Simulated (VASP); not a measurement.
# LaC2 (I4/mmm) in VASP: notebook

Runs on LaC2. Level: r2SCAN. Tasks: single point.

Program: VASP 6.6.1. These are calculated values, not measurements. Logs are shortened: lines on timing, memory, paths and dates and some standing lists are left out, and cuts for length are marked.

## Step 1: The cell of the first run

The structure is tetragonal, space group I4/mmm (No. 139). The conventional cell has a = 3.770 Å, b = 3.770 Å, c = 6.298 Å, α = 90.00°, β = 90.00°, γ = 90.00°. Within 3.3 Å of La (site symmetry 4/mmm) lie 10 C at 2.54 to 2.73 Å. Within 1.6 Å of C (site symmetry 4mm) lie 1 C at 1.22 Å.

## Step 2: Single point, r2SCAN

The input, POSCAR:

```
LaC2
1.0
   -1.8849445718      1.8849445718      3.1489211301
    1.8849445718     -1.8849445718      3.1489211301
    1.8849445718      1.8849445718     -3.1489211301
La C
1 2
Direct
    0.0000000000      0.0000000000      0.0000000000
    0.4030000000      0.4030000000      0.0000000000
    0.5970000000      0.5970000000      0.0000000000
```

The input, INCAR.step1:

```
SYSTEM = LaC2
PREC     = Accurate       ! precision mode
ENCUT    = 520            ! plane-wave cutoff, eV
ISMEAR   = -1             ! smearing method
SIGMA    = 0.1            ! smearing width, eV
LREAL    = .False.        ! projectors in reciprocal space
LASPH    = .True.         ! aspherical terms in the spheres
NELM     = 80             ! most SCF steps
NBANDS   = 16             ! bands
GGA      = PE             ! functional
ALGO     = Normal         ! electronic algorithm
EDIFF    = 1E-4           ! SCF threshold, eV
LWAVE    = .True.         ! write WAVECAR
LCHARG   = .False.        ! write CHGCAR
```

The input, INCAR.step2:

```
SYSTEM = LaC2
PREC     = Accurate       ! precision mode
ENCUT    = 520            ! plane-wave cutoff, eV
EDIFF    = 1E-6           ! SCF threshold, eV
ISMEAR   = -1             ! smearing method
SIGMA    = 0.1            ! smearing width, eV
LREAL    = .False.        ! projectors in reciprocal space
LASPH    = .True.         ! aspherical terms in the spheres
NELM     = 80             ! most SCF steps
ALGO     = Normal         ! electronic algorithm
ISIF     = 2              ! what is computed and relaxed
LWAVE    = .False.        ! write WAVECAR
LCHARG   = .True.         ! write CHGCAR
METAGGA  = R2SCAN         ! meta-GGA
LMIXTAU  = .True.       
LELF     = .True.         ! ELF
LVHAR    = .True.       
NBANDS   = 16             ! bands
ISTART   = 1
```

The input, KPOINTS:

```
Automatic mesh
0
Gamma
  12 12 12
  0 0 0
```

Potentials or basis: VASP PAW PBE potentials, release 64 (La, C).

Launch:

```sh
> cat potpaw_PBE.64/La/POTCAR potpaw_PBE.64/C/POTCAR > POTCAR
> cp INCAR.step1 INCAR
> mpirun -np 1 vasp_std > vasp.out
> cp INCAR.step2 INCAR
> mpirun -np 1 vasp_std > vasp.out
```

OUTCAR:

```text
SYSTEM = LaC2
   PREC = Accurate
   ENCUT = 520
   EDIFF = 1E-6
   ISMEAR = -1
   LREAL = .False.
   LASPH = .True.
   NELM = 80
   ISIF = 2
   METAGGA = R2SCAN
   ISTART = 1

 ion  position               nearest neighbor table
   1  0.000  0.000  0.000-   2 2.54   3 2.54   3 2.73   2 2.73   3 2.73   3 2.73   3 2.73   2 2.73
                             2 2.73   2 2.73
   2  0.403  0.403  0.000-   3 1.22   1 2.54   1 2.73   1 2.73   1 2.73   1 2.73
   3  0.597  0.597  0.000-   2 1.22   1 2.54   1 2.73   1 2.73   1 2.73   1 2.73

  LATTYP: Found a body centered tetragonal cell.
 ALAT       =     3.7698891436
 C/A-ratio  =     1.6705643111

  Lattice vectors:

 A1 = (  -1.8849445718,   1.8849445718,   3.1489211301)
 A2 = (   1.8849445718,  -1.8849445718,   3.1489211301)
 A3 = (   1.8849445718,   1.8849445718,  -3.1489211301)

Analysis of symmetry for initial positions (statically):
=====================================================================
 Subroutine PRICEL returns:
 Original cell was already a primitive cell.

 Routine SETGRP: Setting up the symmetry group for a
 body centered tetragonal supercell.

 Subroutine GETGRP returns: Found 16 space group operations
 (whereof 16 operations were pure point group operations)
 out of a pool of 16 trial point group operations.

The static configuration has the point symmetry D_4h.

Analysis of symmetry for dynamics (positions and initial velocities):
=====================================================================
 Subroutine PRICEL returns:
 Original cell was already a primitive cell.

 Routine SETGRP: Setting up the symmetry group for a
 body centered tetragonal supercell.

 Subroutine GETGRP returns: Found 16 space group operations
 (whereof 16 operations were pure point group operations)
 out of a pool of 16 trial point group operations.

The dynamic configuration has the point symmetry D_4h.

 Subroutine INISYM returns: Found 16 space group operations
 (whereof 16 operations are pure point group operations),
 and found     1 'primitive' translations

----------------------------------------------------------------------------------------

                                     Primitive cell

  volume of cell :      44.7527

  direct lattice vectors                    reciprocal lattice vectors
    -1.884944572  1.884944572  3.148921130     0.000000000  0.265259789  0.158784542
     1.884944572 -1.884944572  3.148921130     0.265259789  0.000000000  0.158784542
     1.884944572  1.884944572 -3.148921130     0.265259789  0.265259789  0.000000000

  length of vectors
     4.125740705  4.125740705  4.125740705     0.309152530  0.309152530  0.375133992

  position of ions in fractional coordinates (direct lattice)
     0.000000000  0.000000000  0.000000000
     0.403000000  0.403000000  0.000000000
     0.597000000  0.597000000  0.000000000

  ion indices of the primitive-cell ions
   primitive index   ion index
                 1           1
                 2           2
                 3           3

----------------------------------------------------------------------------------------

 KPOINTS: Automatic mesh

Automatic generation of k-mesh.
 Grid dimensions read from file:
 generate k-points for:   12   12   12

 Generating k-lattice:

  Cartesian coordinates                     Fractional coordinates (reciprocal lattice)
     0.000000000  0.022104982  0.013232045     0.083333333 -0.000000000  0.000000000
     0.022104982  0.000000000  0.013232045    -0.000000000  0.083333333  0.000000000
     0.022104982  0.022104982  0.000000000     0.000000000  0.000000000  0.083333333

  Length of vectors
     0.025762711  0.025762711  0.031261166

  Shift w.r.t. Gamma in fractional coordinates (k-lattice)
     0.000000000  0.000000000  0.000000000

 Subroutine IBZKPT returns following result:
 ===========================================

 Found    163 irreducible k-points:

 Following reciprocal coordinates:
            Coordinates               Weight
  0.000000  0.000000  0.000000      1.000000
  0.083333  0.000000  0.000000      8.000000
  0.166667  0.000000 -0.000000      8.000000
  0.250000 -0.000000  0.000000      8.000000
  0.333333 -0.000000  0.000000      8.000000
  0.416667  0.000000  0.000000      8.000000
[... 16 lines left out ...]
  0.500000  0.166667  0.000000     16.000000
 -0.416667  0.166667 -0.000000     16.000000
 [... further k-points ...]
   k-points           NKPTS =    163   k-points in BZ     NKDIM =    163   number of bands    NBANDS=     16
   number of dos      NEDOS =    301   number of ions     NIONS =      3
   total plane-waves  NPLWV =  32768
   dimension x,y,z NGX =    32 NGY =   32 NGZ =   32
   dimension x,y,z NGXF=    64 NGYF=   64 NGZF=   64
   ions per type =               1   2
   NGX,Y,Z   is equivalent  to a cutoff of  12.89, 12.89, 12.89 a.u.
   NGXF,Y,Z  is equivalent  to a cutoff of  25.79, 25.79, 25.79 a.u.
 SYSTEM =  LaC2
   PREC   = accura    normal or accurate (medium, high low for compatibility)
   ISTART =      1    job   : 0-new  1-cont  2-samecut
   ICHARG =      0    charge: 1-file 2-atom 10-const
   ISPIN  =      1    spin polarized calculation?
   LNONCOLLINEAR =      F non collinear calculations
   LSORBIT =      F    spin-orbit coupling
   LASPH  =      T    aspherical Exc in radial PAW
   ENCUT  =  520.0 eV  38.22 Ry    6.18 a.u.   7.67  7.67  7.67*2*pi/ulx,y,z
   NELM   =     80;   NELMIN=  2; NELMDL=  0     # of ELM steps
   EDIFF  = 0.1E-05   stopping-criterion for ELM
   LREAL  =      F    real-space projection
   EDIFFG = 0.1E-04   stopping-criterion for IOM
   NSW    =      0    number of steps for IOM
   IBRION =     -1    ionic relax: 0-MD 1-quasi-New 2-CG
   NFREE  =      0    steps in history (QN), initial steepest desc. (CG)
   ISIF   =      2    stress and relaxation
   ISYM   =      2    0-nonsym 1-usesym 2-fastsym
   POTIM  = 0.5000    time-step for ionic-motion
   TEBEG  =    0.0;   TEEND  =   0.0 temperature during run
   PSTRESS=    0.0 pullay stress
   NELECT =      19.0000    total number of electrons
   NUPDOWN=      -1.0000    fix difference up-down
   EMIN   =  10.00;   EMAX   =-10.00  energy-range for DOS
   EFERMI =   0.00;   METHOD = LEGACY
   ISMEAR =    -1;   SIGMA  =   0.10  broadening in eV -4-tet -1-fermi 0-gaus
   EFERMI_NEDOS =   21; number of points for ismear=-14 and -15
   IALGO  =     38    algorithm
   IMIX   =      4    mixing-type and parameters
     AMIX     =   0.40;   BMIX     =  1.00
     AMIX_MAG =   1.60;   BMIX_MAG =  1.00
  volume/ion in A,a.u.               =      14.92       100.67
  Fermi-wavevector in a.u.,A,eV,Ry     =   1.230419  2.325155 20.598283  1.513931
  Thomas-Fermi vector in A             =   2.365268
   LORBIT       =      0    0 simple, 1 ext, 2 COOP (PROOUT), +10 PAW based schemes
   METAGGA = R2SCAN    functional components
   LHFCALC =     F    Hartree Fock is set to
   AEXX    =    0.0000 exact exchange contribution
   IVDW    =     0    specifies the selected vdW correction
   LEPSILON=     F    determine dielectric tensor
   LRPA    =     F    only Hartree local field effects (RPA)
 non-spin polarized calculation
  energy-cutoff  :      520.00
  volume of cell :       44.75
 maximum number of plane-waves:      1221
   NGX = 15   NGY = 15   NGZ = 15

 number of electron      19.0000000 magnetization

 Free energy of the ion-electron system (eV)
  ---------------------------------------------------
  ext. energy  EPLUGINS =         0.00000000
  ---------------------------------------------------
  free energy    TOTEN  =       -50.19225264 eV

  energy without entropy =      -50.16212261  energy(sigma->0) =      -50.17718762

 E-fermi :   8.6975     XC(G=0): -11.4126

 val. band max:        8.6943177865   @ k =  -0.3333   0.5000   0.3333
 cond. band min:       8.7046482688   @ k =   0.3333   0.1667   0.1667
 fundamental gap:      0.0103304824
 Fermi energy:         8.6974902909

 k-point     1 :       0.0000    0.0000    0.0000
  band No.  band energies     occupation
      1     -24.6260      2.00000
      2      -7.7346      2.00000
      3      -7.6827      2.00000
      4      -7.6827      2.00000
      5      -7.5251      2.00000
      6       3.2094      2.00000
[... 8 lines left out ...]
     15      12.3286      0.00000
     16      12.3286      0.00000

 k-point     2 :       0.0833    0.0000    0.0000
  band No.  band energies     occupation
      1     -24.6162      2.00000
      2      -8.3133      2.00000
      3      -7.6774      2.00000
      4      -7.5584      2.00000
      5      -7.1022      2.00000
      6       2.7694      2.00000
[... 8 lines left out ...]
     15      12.2577      0.00000
     16      12.2950      0.00000

 k-point     3 :       0.1667    0.0000   -0.0000
  band No.  band energies     occupation
      1     -24.5892      2.00000
      2      -8.8923      2.00000
      3      -7.6626      2.00000
      4      -7.6074      2.00000
      5      -6.5591      2.00000
      6       2.3221      2.00000
[... 8 lines left out ...]
     15      12.2657      0.00000
     16      12.2804      0.00000

 k-point     4 :       0.2500   -0.0000    0.0000
  band No.  band energies     occupation
      1     -24.5520      2.00000
      2      -9.3995      2.00000
      3      -7.6740      2.00000
      4      -7.6419      2.00000
      5      -6.0982      2.00000
      6       1.9272      2.00000
[... 8 lines left out ...]
     15      12.2818      0.00000
     16      12.2978      0.00000

 k-point     5 :       0.3333   -0.0000    0.0000
  band No.  band energies     occupation
      1     -24.5142      2.00000
      2      -9.7949      2.00000
      3      -7.7392      2.00000
      4      -7.6206      2.00000
      5      -5.7462      2.00000
      6       1.6103      2.00000
[... 8 lines left out ...]
     15      12.3107      0.00000
     16      12.3115      0.00000

 k-point     6 :       0.4167    0.0000    0.0000
  band No.  band energies     occupation
      1     -24.4862      2.00000
      2     -10.0464      2.00000
      3      -7.7860      2.00000
      4      -7.6045      2.00000
      5      -5.5245      2.00000
      6       1.4025      2.00000
[... 8 lines left out ...]
     15      12.3151      0.00000
     16      12.3466      0.00000
[... 267 lines left out ...]
 k-point    21 :       0.3333    0.1667   -0.0000
  band No.  band energies     occupation
      1     -24.4787      2.00000
      2      -9.7079      2.00000
      3      -8.0009      2.00000
      4      -7.7902      2.00000
      5      -5.9180      2.00000
      6       1.5566      2.00000
[... 8 lines left out ...]
     15      12.2402      0.00000
     16      12.3055      0.00000

 k-point    22 :       0.4167    0.1667    0.0000
  band No.  band energies     occupation
      1     -24.4592      2.00000
      2      -9.8663      2.00000
      3      -7.9450      2.00000
      4      -7.8222      2.00000
      5      -5.8912      2.00000
      6       1.5944      2.00000
[... 8 lines left out ...]
     15      12.2102      0.00000
     16      12.3174      0.00000

 k-point    23 :       0.5000    0.1667    0.0000
  band No.  band energies     occupation
      1     -24.4571      2.00000
      2      -9.9019      2.00000
      3      -7.8788      2.00000
      4      -7.8353      2.00000
      5      -5.9027      2.00000
      6       1.7376      2.00000
[... 8 lines left out ...]
     15      12.2005      0.00000
     16      12.3422      0.00000

 k-point    24 :      -0.4167    0.1667   -0.0000
  band No.  band energies     occupation
      1     -24.4731      2.00000
      2      -9.8053      2.00000
      3      -7.8592      2.00000
      4      -7.8009      2.00000
      5      -5.9317      2.00000
      6       1.9847      2.00000
[... 8 lines left out ...]
     15      12.1755      0.00000
     16      12.3726      0.00000

 [... further k-points ...]
[... 5 lines left out ...]
  --------------------------------------------------------------------------------------
  -------------------------------------------------------------------------------------
  Total        4.2958951      4.2958951     11.1859914      0.0000000      0.0000000      0.0000000
  in kB      153.7960945    153.7960945    400.4664327      0.0000000      0.0000000      0.0000000
  external PRESSURE =     236.0195405 kB  Pullay stress =       0.0000000 kB

 VOLUME and BASIS-vectors are now :
 -----------------------------------------------------------------------------
  energy-cutoff  :      520.00
  volume of cell :       44.75
      direct lattice vectors                 reciprocal lattice vectors
    -1.884944572  1.884944572  3.148921130     0.000000000  0.265259789  0.158784542
     1.884944572 -1.884944572  3.148921130     0.265259789  0.000000000  0.158784542
     1.884944572  1.884944572 -3.148921130     0.265259789  0.265259789  0.000000000

 POSITION                                       TOTAL-FORCE (eV/Angst)
 -----------------------------------------------------------------------------------
      0.00000      0.00000      0.00000        -0.000000     -0.000000      0.000000
      0.00000      0.00000      2.53803         0.000000      0.000000     -4.634296
      0.00000      0.00000      3.75981        -0.000000     -0.000000      4.634296
 -----------------------------------------------------------------------------------
    total drift:                                0.000000      0.000000      0.000000

  FREE ENERGIE OF THE ION-ELECTRON SYSTEM (eV)
  ---------------------------------------------------
  free  energy   TOTEN  =       -50.1922526375 eV

  energy  without entropy=      -50.1621226104  energy(sigma->0) =      -50.17718762
```

Wall time 11 min (1 thread of Intel Xeon 8259CL, shared host); peak memory 0.3 GiB.

What came out:

- Free energy: -50.1923 eV
- Pressure: 23.6 GPa
- Largest force: 4.634 eV/Å
- Band gap on the k mesh: zero (an odd number of electrons rules out a gap without spin polarisation)

Forces in eV/Å, atoms in the order of the input:
```
La   0.000  0.000  0.000
C    0.000  0.000 -4.634
C    0.000  0.000  4.634
```

Levels at points of the mesh, in eV from the Fermi level:
| k point | band 8 | band 9 | band 10 | band 11 | band 12 | band 13 |
| --- | --- | --- | --- | --- | --- | --- |
| (0.00, 0.00, 0.00) | -3.78 | -3.78 | -0.15 | -0.15 | 0.66 | 2.59 |
| (0.50, 0.00, 0.00) | -5.46 | -2.42 | 1.39 | 1.99 | 2.87 | 3.46 |
| (0.50, 0.50, 0.00) | -3.78 | -3.44 | -2.65 | 2.99 | 3.14 | 3.21 |
| (0.50, 0.50, 0.50) | -3.87 | -3.20 | -0.82 | 3.21 | 3.26 | 3.30 |

Caveat: the stress differs along the axes, from 15 to 40 GPa; the PAW data sets were made with another functional, which shifts forces and pressure a little; spin-orbit coupling is left out, which moves the levels of the heavy elements.

[end of part 1 of 2]
